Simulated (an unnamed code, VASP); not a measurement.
## MnS: VASP beside the unnamed code

One calculation is typed for both programs; each brings its own data sets and cutoff. How far apart do they land? The start cell is built, not measured: As first built, before any earlier steps moved the atoms (in the runner's words): it takes the MnSe structure with some of its atoms replaced by other elements, volume scaled by an estimate. The cell is taken from a series of VASP runs on this material, whose earlier steps may have relaxed, scaled or displaced it; both programs get it as it stands. Other levels of theory on this material are compared in a session of their own.

Calculated with the unnamed code; plane waves, with VASP 6.6.1 beside it; band structure at PBE.

### Step 1. The structure

Symmetry: Fm-3m, No. 225, cubic system. Conventional cell: a = 5.112 Å, b = 5.112 Å, c = 5.112 Å, α = 90.00°, β = 90.00°, γ = 90.00°. Nearest to Mn lie 6 S at 2.56 Å. Nearest to S lie 6 Mn at 2.56 Å. As first built, before any earlier steps moved the atoms (in the runner's words): sites of the MnSe structure (space group 225) filled with other elements, volume scaled by an estimate. Farther neighbours and most contacts between anions are not listed.

### Step 2. VASP: band structure, PBE

A single point gives forces, pressure and levels at one fixed geometry, so differences don't come from the geometry; what else differs is listed under the comparison.

Lines of VASP's logs that name or quote its potential files are left out.

Input file INCAR:

```
SYSTEM = MnS
PREC = Accurate
ENCUT = 400
EDIFF = 1E-06
NELM = 100
ISMEAR = 0
SIGMA = 0.02
LREAL = .FALSE.
ALGO = Normal
GGA = PE
NBANDS = 22
ISPIN = 2
MAGMOM = 4 0
LMAXMIX = 4
LORBIT = 11
LWAVE = .FALSE.
LCHARG = .FALSE.
KPAR = 4
```

Input file POSCAR:

```
MnS
1.0
    0.0000000000      2.5558353322      2.5558353322
    2.5558353322      0.0000000000      2.5558353322
    2.5558353322      2.5558353322      0.0000000000
Mn S
1 1
Direct
    0.0000000000      0.0000000000      0.0000000000
    0.5000000000      0.5000000000      0.5000000000
```

Input file KPOINTS:

```
Automatic mesh
0
Gamma
5 5 5
0 0 0
```

Input file KPOINTS_OPT:

```
Line mode
16
Line-mode
Reciprocal
  0.00000000   0.00000000   0.00000000 GAMMA
  0.50000000   0.00000000   0.50000000 X

  0.50000000   0.00000000   0.50000000 X
  0.50000000   0.25000000   0.75000000 W

  0.50000000   0.25000000   0.75000000 W
  0.37500000   0.37500000   0.75000000 K

  0.37500000   0.37500000   0.75000000 K
  0.00000000   0.00000000   0.00000000 GAMMA

  0.00000000   0.00000000   0.00000000 GAMMA
  0.50000000   0.50000000   0.50000000 L

  0.50000000   0.50000000   0.50000000 L
  0.62500000   0.25000000   0.62500000 U

  0.62500000   0.25000000   0.62500000 U
  0.50000000   0.25000000   0.75000000 W

  0.50000000   0.25000000   0.75000000 W
  0.50000000   0.50000000   0.50000000 L

  0.50000000   0.50000000   0.50000000 L
  0.37500000   0.37500000   0.75000000 K

  0.62500000   0.25000000   0.62500000 U
  0.50000000   0.00000000   0.50000000 X
```

PAW data sets: Mn_pv and S (PBE family, release 64).

Run with:

```console
$ mpirun -np 4 vasp_std
```

Numbers of over 12 decimals in the logs are rounded to 6 here.

Log:

```text
[banner, memory and clock lines left out]
running    4 mpi-ranks, on    1 nodes
 distrk:  each k-point on    1 cores,    4 groups
 distr:  one band on    1 cores,    1 groups

 POSCAR found type information on POSCAR MnS
 POSCAR found :  2 types and       2 ions
 LDA part: xc-table for (Slater+PW92), standard interpolation
 POSCAR, INCAR and KPOINTS ok, starting setup
 FFT: planning ... GRIDC
 FFT: planning ... GRID_SOFT
 FFT: planning ... GRID
 WAVECAR not read
 entering main loop
       N       E                     dE             d eps       ncg     rms          rms(c)
DAV:   1     0.139037971281E+03    0.13904E+03   -0.85274E+03   880   0.752E+02
DAV:   2    -0.861272398967E+01   -0.14765E+03   -0.13852E+03   982   0.243E+02
DAV:   3    -0.151853879253E+02   -0.65727E+01   -0.65208E+01  1006   0.573E+01
DAV:   4    -0.152460245927E+02   -0.60637E-01   -0.60624E-01   958   0.567E+00
DAV:   5    -0.152468380698E+02   -0.81348E-03   -0.81346E-03  1012   0.660E-01    0.122E+01
DAV:   6    -0.142456799955E+02    0.10012E+01   -0.50014E+00  1014   0.258E+01    0.110E+01
DAV:   7    -0.140898048784E+02    0.15588E+00   -0.73323E-01   982   0.116E+01    0.592E+00
DAV:   8    -0.140960584768E+02   -0.62536E-02   -0.28769E-02   946   0.125E+00    0.391E+00
DAV:   9    -0.140818665360E+02    0.14192E-01   -0.22171E-02  1114   0.144E+00    0.154E+00
DAV:  10    -0.140935765179E+02   -0.11710E-01   -0.66417E-03   970   0.661E-01    0.392E-01
DAV:  11    -0.140938915849E+02   -0.31507E-03   -0.76911E-04   964   0.209E-01    0.172E-01
DAV:  12    -0.140938879750E+02    0.36100E-05   -0.27709E-04  1012   0.912E-02    0.176E-01
DAV:  13    -0.140939437204E+02   -0.55745E-04   -0.14361E-05   922   0.318E-02    0.101E-01
DAV:  14    -0.140939742865E+02   -0.30566E-04   -0.13518E-05  1040   0.280E-02    0.265E-02
DAV:  15    -0.140939755640E+02   -0.12775E-05   -0.44790E-06   940   0.117E-02    0.575E-03
DAV:  16    -0.140939757036E+02   -0.13960E-06   -0.10746E-07   482   0.198E-03
   1 F= -.14093976E+02 E0= -.14093636E+02  d E =-.678418E-03  mag=     4.5518
 Start KPOINTS_OPT (optional k-point list driver)
k-point batch [1-10\160]
       N       E                     dE             ncg
DAV:   1    -0.595156693015E+03   -0.25222E+04      888
DAV:   2    -0.205158684390E+04   -0.14564E+04      994
DAV:   3    -0.211392655602E+04   -0.62340E+02      958
DAV:   4    -0.211450188423E+04   -0.57533E+00      892
DAV:   5    -0.211450989570E+04   -0.80115E-02      940
DAV:   6    -0.211451007628E+04   -0.18058E-03      916
DAV:   7    -0.211451008116E+04   -0.48768E-05      926
DAV:   8    -0.211451008128E+04   -0.12101E-06      530
[...]
k-point batch [151-160\160]
       N       E                     dE             ncg
DAV:   1    -0.671002220112E+03   -0.73021E+04      888
DAV:   2    -0.209826627492E+04   -0.14273E+04      886
DAV:   3    -0.216140103030E+04   -0.63135E+02     1092
DAV:   4    -0.216207606054E+04   -0.67503E+00      994
DAV:   5    -0.216208619415E+04   -0.10134E-01     1054
DAV:   6    -0.216208644361E+04   -0.24947E-03     1050
DAV:   7    -0.216208645093E+04   -0.73174E-05     1072
DAV:   8    -0.216208645113E+04   -0.19796E-06      764
```

OUTCAR, selected parts (step 2):

```text
ion  position               nearest neighbor table
   1  0.000  0.000  0.000-   2 2.56   2 2.56   2 2.56   2 2.56   2 2.56   2 2.56
   2  0.500  0.500  0.500-   1 2.56   1 2.56   1 2.56   1 2.56   1 2.56   1 2.56

  LATTYP: Found a face centered cubic cell.
 ALAT       =     5.1116706644

 Subroutine GETGRP returns: Found 48 space group operations
 (whereof 48 operations were pure point group operations)

The static configuration has the point symmetry O_h .

 Found     10 irreducible k-points:

   k-points           NKPTS =     10   k-points in BZ     NKDIM =     10   number of bands    NBANDS=     22

   dimension x,y,z NGX =    24 NGY =   24 NGZ =   24
   dimension x,y,z NGXF=    48 NGYF=   48 NGZF=   48

   ENCUT  =  400.0 eV  29.40 Ry    5.42 a.u.   5.89  5.89  5.89*2*pi/ulx,y,z

   NELECT =      19.0000    total number of electrons

 k-points in reciprocal lattice and weights: Automatic mesh
   0.00000000  0.00000000  0.00000000       0.008
   0.20000000  0.00000000  0.00000000       0.064
   0.40000000  0.00000000  0.00000000       0.064
   0.20000000  0.20000000  0.00000000       0.048
   0.40000000  0.20000000  0.00000000       0.192
  -0.40000000  0.20000000  0.00000000       0.192
  -0.20000000  0.20000000  0.00000000       0.096
   0.40000000  0.40000000  0.00000000       0.048
  -0.40000000  0.40000000  0.00000000       0.096
  -0.40000000  0.40000000  0.20000000       0.192

 average (electrostatic) potential at core
       1 -67.9012       2 -84.8621

 E-fermi :   7.3635

 spin component 1
 k-point     1 :       0.0000    0.0000    0.0000
  band No.  band energies     occupation
    ...
      8       4.0013      1.00000
      9       4.0013      1.00000
     10       5.3329      1.00000
     11       5.3329      1.00000
     12       5.3329      1.00000
     13       9.4304      0.00000
     14      16.0040      0.00000
     15      16.0040      0.00000
     16      16.0040      0.00000
     17      17.9821      0.00000
    ...

 k-point     2 :       0.2000    0.0000    0.0000
  band No.  band energies     occupation
    ...
      8       4.1083      1.00000
      9       4.1083      1.00000
     10       4.7110      1.00000
     11       6.4546      1.00000
     12       6.4546      1.00000
     13      11.0211      0.00000
     14      14.3778      0.00000
     15      15.2140      0.00000
     16      15.2140      0.00000
     17      17.5438      0.00000
    ...

 k-point     3 :       0.4000    0.0000    0.0000
  band No.  band energies     occupation
    ...
      6       2.3248      1.00000
      7       2.3248      1.00000
      8       4.4407      1.00000
      9       4.4407      1.00000
     10       4.8511      1.00000
     11       7.6792      0.00000
     12       7.6792      0.00000
     13      10.3930      0.00000
     14      13.0723      0.00000
     15      13.0724      0.00000
    ...

 k-point     4 :       0.2000    0.2000    0.0000
  band No.  band energies     occupation
    ...
      8       3.6931      1.00000
      9       4.0989      1.00000
     10       5.4244      1.00000
     11       5.4244      1.00000
     12       5.7960      1.00000
     13      11.8528      0.00000
     14      13.8479      0.00000
     15      14.0760      0.00000
     16      16.0951      0.00000
     17      16.0951      0.00000
    ...

 k-point     5 :       0.4000    0.2000    0.0000
  band No.  band energies     occupation
    ...
      8       4.0731      1.00000
      9       4.4754      1.00000
     10       4.8738      1.00000
     11       6.0151      1.00000
     12       6.6436      1.00000
     13      10.9695      0.00000
     14      12.9341      0.00000
     15      14.7133      0.00000
     16      15.4515      0.00000
     17      18.3997      0.00000
    ...

 k-point     6 :      -0.4000    0.2000    0.0000
  band No.  band energies     occupation
    ...
      8       4.4658      1.00000
      9       4.4775      1.00000
     10       4.8426      1.00000
     11       6.0690      1.00000
     12       7.2502      1.00000
     13      11.0496      0.00000
     14      12.9859      0.00000
     15      14.0955      0.00000
     16      15.7295      0.00000
     17      19.0971      0.00000
    ...

  Total       -0.1282117     -0.1282117     -0.1282117     -0.0000000     -0.0000000      0.0000000
  in kB       -6.1519041     -6.1519041     -6.1519041     -0.0000000     -0.0000000      0.0000000
  external PRESSURE =      -6.1519041 kB  Pullay stress =       0.0000000 kB

  energy-cutoff  :      400.00
  volume of cell :       33.39
      direct lattice vectors                 reciprocal lattice vectors
     0.000000000  2.555835332  2.555835332    -0.195630757  0.195630757  0.195630757
     2.555835332  0.000000000  2.555835332     0.195630757 -0.195630757  0.195630757
     2.555835332  2.555835332  0.000000000     0.195630757  0.195630757 -0.195630757

 POSITION                                       TOTAL-FORCE (eV/Angst)
 -----------------------------------------------------------------------------------
      0.00000      0.00000      0.00000         0.000000      0.000000      0.000000
      2.55584      2.55584      2.55584        -0.000000      0.000000     -0.000000
 -----------------------------------------------------------------------------------
    total drift:                                0.000000     -0.000000     -0.000000

  FREE ENERGIE OF THE ION-ELECTRON SYSTEM (eV)
  ---------------------------------------------------
  free  energy   TOTEN  =       -14.0939757036 eV

  energy  without entropy=      -14.0932972858  energy(sigma->0) =      -14.09363649

 total charge
# of ion       s       p       d       tot
------------------------------------------
    1        0.224   6.181   4.957  11.362
    2        1.328   2.408   0.000   3.736
--------------------------------------------------
tot          1.553   8.589   4.957  15.099

 magnetization (x)
# of ion       s       p       d       tot
------------------------------------------
    1        0.051   0.042   4.053   4.145
    2        0.027   0.061   0.000   0.088
--------------------------------------------------
tot          0.078   0.102   4.053   4.233

[... 6 further parts left out ...]
```

The run ends at a pressure of -0.62 GPa.

(Part 1 of 2 ends here.)

[Lines on the potential files, build, host, timing and source positions are cut from VASP's logs without a mark.]

[Logs are printed without paths, hosts, clocks, repeated set-up lines and the standing remarks that a program may print on its own settings, such as how far it seeks lower states.]

[Hosts, paths, dates, database ids (printed as entryN), source tags and the programs' standing remarks are cut or masked in the printed files.]
